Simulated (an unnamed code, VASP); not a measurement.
# Si3Ru2 (Pbcn) in two plane-wave programs

Aim: how closely do two programs agree when they are given the same cell, functional and k mesh? The structure shown is the start of the unnamed-code relaxation below; VASP solves that cell, so the two are compared at the walk's first step.

Method: plane waves, with VASP 6.6.1 beside it; r2SCAN, in the unnamed code.

## Step 1: The structure

The structure is orthorhombic, space group Pbcn (No. 60). The conventional cell has a = 11.091 Å, b = 8.951 Å, c = 5.543 Å, α = 90.00°, β = 90.00°, γ = 90.00°. Nearest to Si lie 4 Ru at 2.32 to 2.46 Å. Si has 5 Ru at 2.35 to 2.74 Å and 3 Si at 2.62 to 2.77 Å nearest. Nearest to Si lie 5 Ru at 2.37 to 2.58 Å and 1 Si at 2.62 Å. Nearest to Ru lie 6 Si at 2.32 to 2.46 Å. Nearest to Ru lie 8 Si at 2.37 to 2.74 Å. Nearest to Ru lie 7 Si at 2.35 to 2.52 Å. Farther neighbours are not listed.

## Step 2: unnamed code: relaxation, r2SCAN

The unnamed code runs on its PAW soft_1 files.

The two programs are compared at the cell with which this relaxation starts, whose forces are those of its first step.

input.yaml reads:

```yaml
crystal:
  lattice:
    - [11.0909616, 0.0, 0.0]
    - [0.0, 8.9512557, 0.0]
    - [0.0, 0.0, 5.5426961]
  atoms:
    - { symbol: Si, position: [0.36794568, 0.10379003, 0.60365644] }
    - { symbol: Si, position: [0.13205432, 0.39620997, 0.10365644] }
    - { symbol: Si, position: [0.63205432, 0.10379003, 0.89634356] }
    - { symbol: Si, position: [0.86794568, 0.39620997, 0.39634356] }
    - { symbol: Si, position: [0.63205432, 0.89620997, 0.39634356] }
    - { symbol: Si, position: [0.86794568, 0.60379003, 0.89634356] }
    - { symbol: Si, position: [0.36794568, 0.89620997, 0.10365644] }
    - { symbol: Si, position: [0.13205432, 0.60379003, 0.60365644] }
    - { symbol: Si, position: [0.17969743, 0.06282845, 0.91323221] }
    - { symbol: Si, position: [0.32030257, 0.43717155, 0.41323221] }
    - { symbol: Si, position: [0.82030257, 0.06282845, 0.58676779] }
    - { symbol: Si, position: [0.67969743, 0.43717155, 0.08676779] }
    - { symbol: Si, position: [0.82030257, 0.93717155, 0.08676779] }
    - { symbol: Si, position: [0.67969743, 0.56282845, 0.58676779] }
    - { symbol: Si, position: [0.17969743, 0.93717155, 0.41323221] }
    - { symbol: Si, position: [0.32030257, 0.56282845, 0.91323221] }
    - { symbol: Si, position: [0.42587919, 0.70558619, 0.55818244] }
    - { symbol: Si, position: [0.07412081, 0.79441381, 0.05818244] }
    - { symbol: Si, position: [0.57412081, 0.70558619, 0.94181756] }
    - { symbol: Si, position: [0.92587919, 0.79441381, 0.44181756] }
    - { symbol: Si, position: [0.57412081, 0.29441381, 0.44181756] }
    - { symbol: Si, position: [0.92587919, 0.20558619, 0.94181756] }
    - { symbol: Si, position: [0.42587919, 0.29441381, 0.05818244] }
    - { symbol: Si, position: [0.07412081, 0.20558619, 0.55818244] }
    - { symbol: Ru, position: [0.5, 0.9238152, 0.75] }
    - { symbol: Ru, position: [0.0, 0.5761848, 0.25] }
    - { symbol: Ru, position: [0.5, 0.0761848, 0.25] }
    - { symbol: Ru, position: [0.0, 0.4238152, 0.75] }
    - { symbol: Ru, position: [0.5, 0.46011445, 0.75] }
    - { symbol: Ru, position: [0.0, 0.03988555, 0.25] }
    - { symbol: Ru, position: [0.5, 0.53988555, 0.25] }
    - { symbol: Ru, position: [0.0, 0.96011445, 0.75] }
    - { symbol: Ru, position: [0.25441964, 0.31222967, 0.76305257] }
    - { symbol: Ru, position: [0.24558036, 0.18777033, 0.26305257] }
    - { symbol: Ru, position: [0.74558036, 0.31222967, 0.73694743] }
    - { symbol: Ru, position: [0.75441964, 0.18777033, 0.23694743] }
    - { symbol: Ru, position: [0.74558036, 0.68777033, 0.23694743] }
    - { symbol: Ru, position: [0.75441964, 0.81222967, 0.73694743] }
    - { symbol: Ru, position: [0.25441964, 0.68777033, 0.26305257] }
    - { symbol: Ru, position: [0.24558036, 0.81222967, 0.76305257] }
basis:
  ecutwfc: 500
  xc_grid: 2
hamiltonian:
  xc: r2scan
  pseudopotentials: { kind: paw, paw: { folder: soft_1 } }
kpoints:
  mp_grid: { grid: [3, 3, 5] }
scf:
  occupations: { method: fermi_dirac, width: 0.01 }
  max_iter: 150
output:
  forces: true
  stress: true
relax:
  f_tol: 0.01
  max_steps: 60
  cell: {}
checkpoint:
  write: "../r2scan.run"
  compress: false
  write_wavefunctions: false
  write_every: 100000
```

Run with:

```
> dft run input.yaml --threads 4 --pin off --max-ram 6594MiB --backend cpu --events-out ev --progress --plain --runs-dir out
```

Numbers of over 12 decimals in the logs are rounded to 6 here.

Output:

```text
Engine: dft, x86_64-unknown-linux-gnu
Pseudopotentials: kind: paw
Pseudopotential: Si, paw, valence charge 4, recommended cutoff 500 eV (meta_gga), soft_1/Si.paw
Pseudopotential: Ru, paw, valence charge 16, recommended cutoff 500 eV (meta_gga), soft_1/Ru.paw
Functional definition: r2SCAN
  parameter k0 = 0.174
  parameter k1 = 0.065
  parameter a1 = 4.9479
  exchange = r2scan_x(k0 = k0, k1 = k1, a1 = a1)
  correlation = r2scan_c
Crystal: 40 atoms, lattice volume = 550.268 Å³
Basis set: ecut = 500 eV, 13933 PW (Γ), exchange–correlation on 162×144×90 points (8 copies of the dense FFT grid, shifted against one another)
Bands: 216, of which v1, the nominal top of the filled ones, is band 176 counted from 1 (175 counted from 0)
Symmetry: 8 space group operations
Space group: Pbcn (ITA 60), of the structure as read, at distance tolerance 8.2e-5 Å
k-points: 12 of 45
Non-local potential: Si, projectors of the file, l = 0: 2, l = 1: 2, l = 2: 1
Non-local potential: Ru, projectors of the file, l = 0: 3, l = 1: 2, l = 2: 2, l = 3: 1
PAW form: soft (Blöchl's): semilocal exchange-correlation on the pseudo side does not see the compensation charge
PAW frozen core: Si, regenerated for the run's functional (the file was generated under x = pbe(κ = 0.804, μ = 0.219515), c = pbe(β = 0.066725))
PAW frozen core: Ru, regenerated for the run's functional (the file was generated under x = pbe(κ = 0.804, μ = 0.219515), c = pbe(β = 0.066725))
PAW one-centre angular grid: Si, 302 points (default); XC on 160 Gauss nodes
PAW one-centre angular grid: Ru, 590 points (default); XC on 160 Gauss nodes
Initial density: superposition of atomic densities (chi_scale 0.1, normalization cell, long waves kept (reshape's long-wave potential 0.00 eV rms))
Initial wavefunctions: pseudopotential atomic-orbital guess
Functional: x = r2scan, c = r2scan; τ floored in thin density (d = 2e-4 eV/Å³)
SCF iter   1: F=—  HF=-109623.665557 eV  |F-HF|=—  |Δ(HF+E_count)|=         —  Δρ=1.01e-1  dr2=6.34e1  dr2_τ=1.96e0  ethr=3.10e-3  ⟨swp⟩=5.8  Hψ=10221  notcnv=0  defer=64
preconditioner: auto → Resta (q_TF=auto, 2.533 Å⁻¹)  ε∞=10.6  [insulator: Δε(μ)=1.111 eV  Ē_g=7.636 eV  σ=0.010 eV  W_gap=1.00  n_scr=150 (ndim 8)  ℏωp=23.7 eV  f_vac=0.000  D(μ)=0.00/eV (n_scr^D=0)  ε∞_Penn≈10.6]
SCF iter   2: F=—  HF=-109614.131748 eV  |F-HF|=—  |Δ(HF+E_count)|=    9.53e0  Δρ=3.25e-2  dr2=5.72e0  dr2_τ=2.68e0  ethr=3.10e-3  ⟨swp⟩=3.0  Hψ=5250  notcnv=0  defer=404
SCF iter   3: F=—  HF=-109614.175094 eV  |F-HF|=—  |Δ(HF+E_count)|=   4.33e-2  Δρ=2.06e-2  dr2=1.88e0  dr2_τ=5.23e-2  ethr=1.63e-3  ⟨swp⟩=2.0  Hψ=2894  notcnv=0  defer=262
automatic band count: iteration 3 solves 204 bands in place of 216: the levels show a gap, and the empty bands left out lie too high to hold charge; the band table lists the bands solved (type scf.n_extra_bands for more)
SCF iter   4: F=—  HF=-109614.479784 eV  |F-HF|=—  |Δ(HF+E_count)|=   3.05e-1  Δρ=1.28e-2  dr2=1.68e0  dr2_τ=1.93e-1  ethr=5.35e-4  ⟨swp⟩=3.3  Hψ=3594  notcnv=0  defer=262
SCF iter   5: F=—  HF=-109614.308931 eV  |F-HF|=—  |Δ(HF+E_count)|=   1.71e-1  Δρ=1.81e-3  dr2=1.52e-2  dr2_τ=1.14e-3  ethr=4.78e-4  ⟨swp⟩=2.9  Hψ=3203  notcnv=0  defer=262
SCF iter   6: F=—  HF=-109614.321955 eV  |F-HF|=—  |Δ(HF+E_count)|=   1.30e-2  Δρ=7.61e-4  dr2=5.23e-3  dr2_τ=4.84e-4  ethr=4.32e-6  ⟨swp⟩=2.4  Hψ=4719  notcnv=0  defer=261
SCF iter   7: F=—  HF=-109614.323087 eV  |F-HF|=—  |Δ(HF+E_count)|=   1.13e-3  Δρ=6.82e-4  dr2=5.43e-3  dr2_τ=4.58e-4  ethr=1.49e-6  ⟨swp⟩=3.0  Hψ=4067  notcnv=0  defer=261
SCF iter   8: F=—  HF=-109614.322699 eV  |F-HF|=—  |Δ(HF+E_count)|=   3.88e-4  Δρ=1.24e-4  dr2=1.02e-4  dr2_τ=5.18e-6  ethr=1.49e-6  ⟨swp⟩=2.3  Hψ=3094  notcnv=0  defer=261
SCF iter   9: F=—  HF=-109614.322769 eV  |F-HF|=—  |Δ(HF+E_count)|=   6.97e-5  Δρ=1.89e-5  dr2=2.65e-6  dr2_τ=9.28e-8  ethr=2.90e-8  ⟨swp⟩=2.0  Hψ=3531  notcnv=0  defer=261
SCF iter  10: F=—  HF=-109614.323436 eV  |F-HF|=—  |Δ(HF+E_count)|=   6.67e-4  Δρ=3.96e-6  dr2=7.40e-8  dr2_τ=1.28e-8  ethr=2.84e-11  ⟨swp⟩=3.0  Hψ=10363  notcnv=0
SCF iter  11: F=-109614.323436 eV  HF=-109614.323436 eV  |F-HF|=7.71e-9  |Δ(HF+E_count)|=   7.42e-8  Δρ=1.17e-6  dr2=7.03e-9  dr2_τ=2.76e-10  ethr=2.10e-11  ⟨swp⟩=2.0  Hψ=8055  notcnv=0
SCF 1 converged in 11 iterations: F = -109614.323436 eV  dr2 = 7.03e-9
  greatest PAW one-centre occupation: 0.999 electrons in one spin orbital (limit 2), on the Ru atom at site 27 (counted from 0), in its partial waves of l = 0
relax step   1: F+E_penalty+E_count = -109614.32343559 eV  Δ(F+E_penalty+E_count) = +0.000e0 eV  max|allowed force component| = 1.348e-2 eV/Å  Δτ_max = 0.0000 Å  P = -0.255 GPa  Ω = 550.268 Å³  (11 SCF iters, dr2 threshold 1.00e-7 eV, accepted)
Crystal: 40 atoms, lattice volume = 549.445 Å³
[...]
SCF iter   1: F=—  HF=-109614.324008 eV  |F-HF|=—  |Δ(HF+E_count)|=         —  Δρ=2.91e-6  dr2=1.38e-8  dr2_τ=3.85e-8  ethr=1.30e-7  ⟨swp⟩=5.1  Hψ=18093  notcnv=0
[...]
SCF converged after 4 iterations
Free energy (F): -109614.324619 eV
Harris-Foulkes:  -109614.324619 eV  (|F-HF|=7.28e-11)
Internal energy: -109614.324619 eV  (E = F + TS)
E sigma→0 (E₀):  -109614.324619 eV
Fermi energy:    15.827070 eV
--- Per-component energies (eV) ---
  E_band       = -2159.056279
  E_kinetic    = 8450.773986
  E_local      = -31572.601051  (includes V_loc(G=0)·N_el)
  E_nonlocal   = 7122.991979
  E_hartree    = 11706.268677
  E_xc         = -3928.408925
  E_vxc        = -5134.778130  (∫ρ·V_xc dr)
  E_paw        = -68770.166939  (= ΣΔE_a)
  E_vpaw       = -4774.728960  (= ΣTr[D̂ρ^β])
  E_aug_tail   = 0.010525  (compensation charges beyond the density's cutoff)
  E_vtau       = 336.736100  (kinetic-family band-sum trace: ∫τ·v_τ [+ j·A + Jᵃ·Aᵃ] dr)
  E_ewald      = -32616.383240
  E_core_change = -6.809630  (= ΣΔE_core)
  E_smearing   = -0.000000  (= −TS)
  E_closure    = -0.000000  (closes the sum)
  Σ components = -109614.324619   (vs F -109614.324619, Δ=0.00e0)
--- Forces (eV/Å), atoms counted from 1 ---
  atom   1  Si    -0.00526193    -0.00581879    -0.00099495
  atom   2  Si     0.00526193     0.00581879    -0.00099495
  atom   3  Si     0.00526193    -0.00581879     0.00099495
  atom   4  Si    -0.00526193     0.00581879     0.00099495
  atom   5  Si     0.00526193     0.00581879     0.00099495
  atom   6  Si    -0.00526193    -0.00581879     0.00099495
  atom   7  Si    -0.00526193     0.00581879    -0.00099495
  atom   8  Si     0.00526193    -0.00581879    -0.00099495
  atom   9  Si    -0.00371829     0.00165514     0.00144953
  atom  10  Si     0.00371829    -0.00165514     0.00144953
  atom  11  Si     0.00371829     0.00165514    -0.00144953
  atom  12  Si    -0.00371829    -0.00165514    -0.00144953
  atom  13  Si     0.00371829    -0.00165514    -0.00144953
  atom  14  Si    -0.00371829     0.00165514    -0.00144953
  atom  15  Si    -0.00371829    -0.00165514     0.00144953
  atom  16  Si     0.00371829     0.00165514     0.00144953
  atom  17  Si     0.00087674     0.00407419    -0.00672434
  atom  18  Si    -0.00087674    -0.00407419    -0.00672434
  atom  19  Si    -0.00087674     0.00407419     0.00672434
  atom  20  Si     0.00087674    -0.00407419     0.00672434
  atom  21  Si    -0.00087674    -0.00407419     0.00672434
  atom  22  Si     0.00087674     0.00407419     0.00672434
  atom  23  Si     0.00087674    -0.00407419    -0.00672434
  atom  24  Si    -0.00087674     0.00407419    -0.00672434
[...]
atom  33  Ru    -0.00411626     0.00155221     0.00221117
  atom  34  Ru     0.00411626    -0.00155221     0.00221117
  atom  35  Ru     0.00411626     0.00155221    -0.00221117
  atom  36  Ru    -0.00411626    -0.00155221    -0.00221117
  atom  37  Ru     0.00411626    -0.00155221    -0.00221117
  atom  38  Ru    -0.00411626     0.00155221    -0.00221117
  atom  39  Ru    -0.00411626    -0.00155221     0.00221117
  atom  40  Ru     0.00411626     0.00155221     0.00221117
  max |Σ_I F_I| component: 5.64e-18 eV/Å
--- Stress (GPa, compression-positive) ---
        0.046617       0.000000       0.000000
        0.000000       0.034267       0.000000
        0.000000       0.000000       0.030888
  P = ⅓ Tr σ = 0.0373 GPa (0.373 kbar)
--- Relaxed structure (3 steps of the walk, 3 accepted, 1 SCFs on fresh bases) ---
  F+E_penalty+E_count = -109614.32461939 eV   max|allowed force component| = 7.995e-3 eV/Å   (the final SCF, on the basis selected at the relaxed cell)
  cell:  # Å, volume = 549.5198 Å³
    - [11.084599, 0.0, 0.0]
    - [0.0, 8.950923, 0.0]
    - [0.0, 0.0, 5.538543]
  atoms:
    - { symbol: Si, position: [0.367810, 0.103660, 0.603627] }
    - { symbol: Si, position: [0.132190, 0.396340, 0.103627] }
    - { symbol: Si, position: [0.632190, 0.103660, 0.896373] }
    - { symbol: Si, position: [0.867810, 0.396340, 0.396373] }
    - { symbol: Si, position: [0.632190, 0.896340, 0.396373] }
    - { symbol: Si, position: [0.867810, 0.603660, 0.896373] }
    - { symbol: Si, position: [0.367810, 0.896340, 0.103627] }
    - { symbol: Si, position: [0.132190, 0.603660, 0.603627] }
    - { symbol: Si, position: [0.179597, 0.062894, 0.913086] }
    - { symbol: Si, position: [0.320403, 0.437106, 0.413086] }
    - { symbol: Si, position: [0.820403, 0.062894, 0.586914] }
    - { symbol: Si, position: [0.679597, 0.437106, 0.086914] }
    - { symbol: Si, position: [0.820403, 0.937106, 0.086914] }
    - { symbol: Si, position: [0.679597, 0.562894, 0.586914] }
    - { symbol: Si, position: [0.179597, 0.937106, 0.413086] }
    - { symbol: Si, position: [0.320403, 0.562894, 0.913086] }
    - { symbol: Si, position: [0.426008, 0.705821, 0.557783] }
    - { symbol: Si, position: [0.073992, 0.794179, 0.057783] }
    - { symbol: Si, position: [0.573992, 0.705821, 0.942217] }
    - { symbol: Si, position: [0.926008, 0.794179, 0.442217] }
    - { symbol: Si, position: [0.573992, 0.294179, 0.442217] }
    - { symbol: Si, position: [0.926008, 0.205821, 0.942217] }
    - { symbol: Si, position: [0.426008, 0.294179, 0.057783] }
    - { symbol: Si, position: [0.073992, 0.205821, 0.557783] }
    - { symbol: Ru, position: [0.5, 0.923910, 0.75] }
    - { symbol: Ru, position: [0, 0.576090, 0.25] }
    - { symbol: Ru, position: [0.5, 0.076090, 0.25] }
    - { symbol: Ru, position: [0, 0.423910, 0.75] }
    - { symbol: Ru, position: [0.5, 0.460183, 0.75] }
    - { symbol: Ru, position: [0, 0.039817, 0.25] }
    - { symbol: Ru, position: [0.5, 0.539817, 0.25] }
    - { symbol: Ru, position: [0, 0.960183, 0.75] }
    - { symbol: Ru, position: [0.254406, 0.312264, 0.762912] }
    - { symbol: Ru, position: [0.245594, 0.187736, 0.262912] }
    - { symbol: Ru, position: [0.745594, 0.312264, 0.737088] }
    - { symbol: Ru, position: [0.754406, 0.187736, 0.237088] }
    - { symbol: Ru, position: [0.745594, 0.687736, 0.237088] }
    - { symbol: Ru, position: [0.754406, 0.812264, 0.737088] }
    - { symbol: Ru, position: [0.254406, 0.687736, 0.262912] }
    - { symbol: Ru, position: [0.245594, 0.812264, 0.762912] }
```

Elapsed: 1.9 min, on 4 threads of Intel Xeon Platinum 8488C (Sapphire Rapids), shared host; peak memory 3.8 GiB.

In the SCF lines HF is the Harris–Foulkes energy and dr2 the Hartree energy of the density residual, in eV; the loop may stop once dr2 is under the threshold and the program's other checks hold. Hψ counts applications of the Hamiltonian.

(Part 1 of 2 ends here.)

[Lines on the potential files, build, host, timing and source positions are cut from VASP's logs without a mark.]

[Logs are printed without paths, hosts, clocks, repeated set-up lines and the standing remarks that a program may print on its own settings, such as how far it seeks lower states.]

[Hosts, paths, dates, database ids (printed as entryN), source tags and the programs' standing remarks are cut or masked in the printed files.]

[VASP runs that did not converge can be left out without a line of their own.]
